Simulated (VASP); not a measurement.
## From VASP inputs to the unnamed code: MoSeS (database structure)

INCAR

```
LCHARG = .FALSE.
SIGMA = 0.02
NSW = 0
NELM = 120
LASPH = .TRUE.
IBRION = -1
NBANDS = 35
EDIFF = 1E-7
ISIF = 2
LREAL = .FALSE.
GGA = PE
LWAVE = .FALSE.
PREC = Accurate
ENCUT = 520
ISMEAR = -1
```

KPOINTS

```
KPOINTS created by Atomic Simulation Environment
0
Gamma
2 10 10
0 0 0
```

KPOINTS_OPT

```
special points
7
Reciprocal
0.0000000000 0.0000000000 0.0000000000 1
0.0000000000 0.0000001111 0.5000000278 1
0.0000000000 0.3333334999 0.6666667777 1
-0.5000000000 0.0000000000 0.0000000000 1
-0.5000000000 0.0000001111 0.5000000278 1
-0.5000000000 0.3333334999 0.6666667777 1
-0.0104170000 0.3333330000 -0.3333330000 1
```

POSCAR

```
Mo Se S
 1.0000000000000000
    12.7663580558653305   -0.0000000000000000   -0.0000000000000000
    -0.0000000000000000    1.6183020027772699    2.8029825359699774
     0.0000000000000000   -1.6183020027772699    2.8029825359699774
 Mo  Se  S
   2   2   2
Cartesian
 -0.0000000000000000  0.0000000000000001  3.4258048171479376
  6.3831790279326652 -0.0000000000000000  1.5571453591269049
  8.0644053875691704  0.0000000000000000  3.4258009486615379
  4.7019526682961628  0.0000000000000000  3.4258009486615379
  1.5361962430765022  0.0000000000000000  1.5571486725516717
 11.2301618127888307 -0.0000000000000000  1.5571486725516717
```

VASP ran with the recommended PBE PAW datasets (52 valence electrons in the cell).

Question: Translate these files to an unnamed-code input.

Answer: 

```yaml
crystal:
  lattice:
    - [12.7663580559, 0.0, 0.0]
    - [0.0, 1.6183020028, 2.802982536]
    - [0.0, -1.6183020028, 2.802982536]
  atoms:
    - { symbol: Mo, position: [0.0, 0.6110999218, 0.6110999218] }
    - { symbol: Mo, position: [0.5, 0.2777657975, 0.2777657975] }
    - { symbol: Se, position: [0.6316919322, 0.6110992317, 0.6110992317] }
    - { symbol: Se, position: [0.3683080678, 0.6110992317, 0.6110992317] }
    - { symbol: S, position: [0.1203315962, 0.2777663886, 0.2777663886] }
    - { symbol: S, position: [0.8796684038, 0.2777663886, 0.2777663886] }
kpoints:
  mp_grid: { grid: [2, 10, 10] }
  band_path:
    path:
      - [0.0, 0.0, 0.0]
      - [0.0, 1.111e-07, 0.5000000278]
      - [0.0, 0.3333334999, 0.6666667777]
      - [-0.5, 0.0, 0.0]
      - [-0.5, 1.111e-07, 0.5000000278]
      - [-0.5, 0.3333334999, 0.6666667777]
      - [-0.010417, 0.333333, -0.333333]
    npoints: 1
hamiltonian:
  xc: pbe
scf:
  occupations: { method: fermi_dirac, width: 0.02 }
  n_extra_bands: 5
output:
  forces: true
  stress: true
  eigenvalues: true
```

Other inputs would serve too.

```json
{"": "gap between bands v and c", "VASP": "0.62 eV", "unnamed code": "0.60 eV"}
{"": "least direct gap", "VASP": "0.78 eV", "unnamed code": "0.75 eV"}
{"": "pressure", "VASP": "2.6 GPa", "unnamed code": "2.5 GPa"}
{"": "largest force", "VASP": "0.24 eV/Å", "unnamed code": "0.20 eV/Å"}
```

Each program uses its own PAW datasets. VASP's cell holds 52 valence electrons and the unnamed code's 72. The unnamed code's stress includes a Pulay correction; VASP's doesn't.

Time and hardware: the PBE single point behind this (6 atoms in its input) took 2.1 min on one MPI rank of Intel Xeon Platinum 8488C. The command was `mpirun -np 1 vasp_std`. The host was shared, so the time is rough.
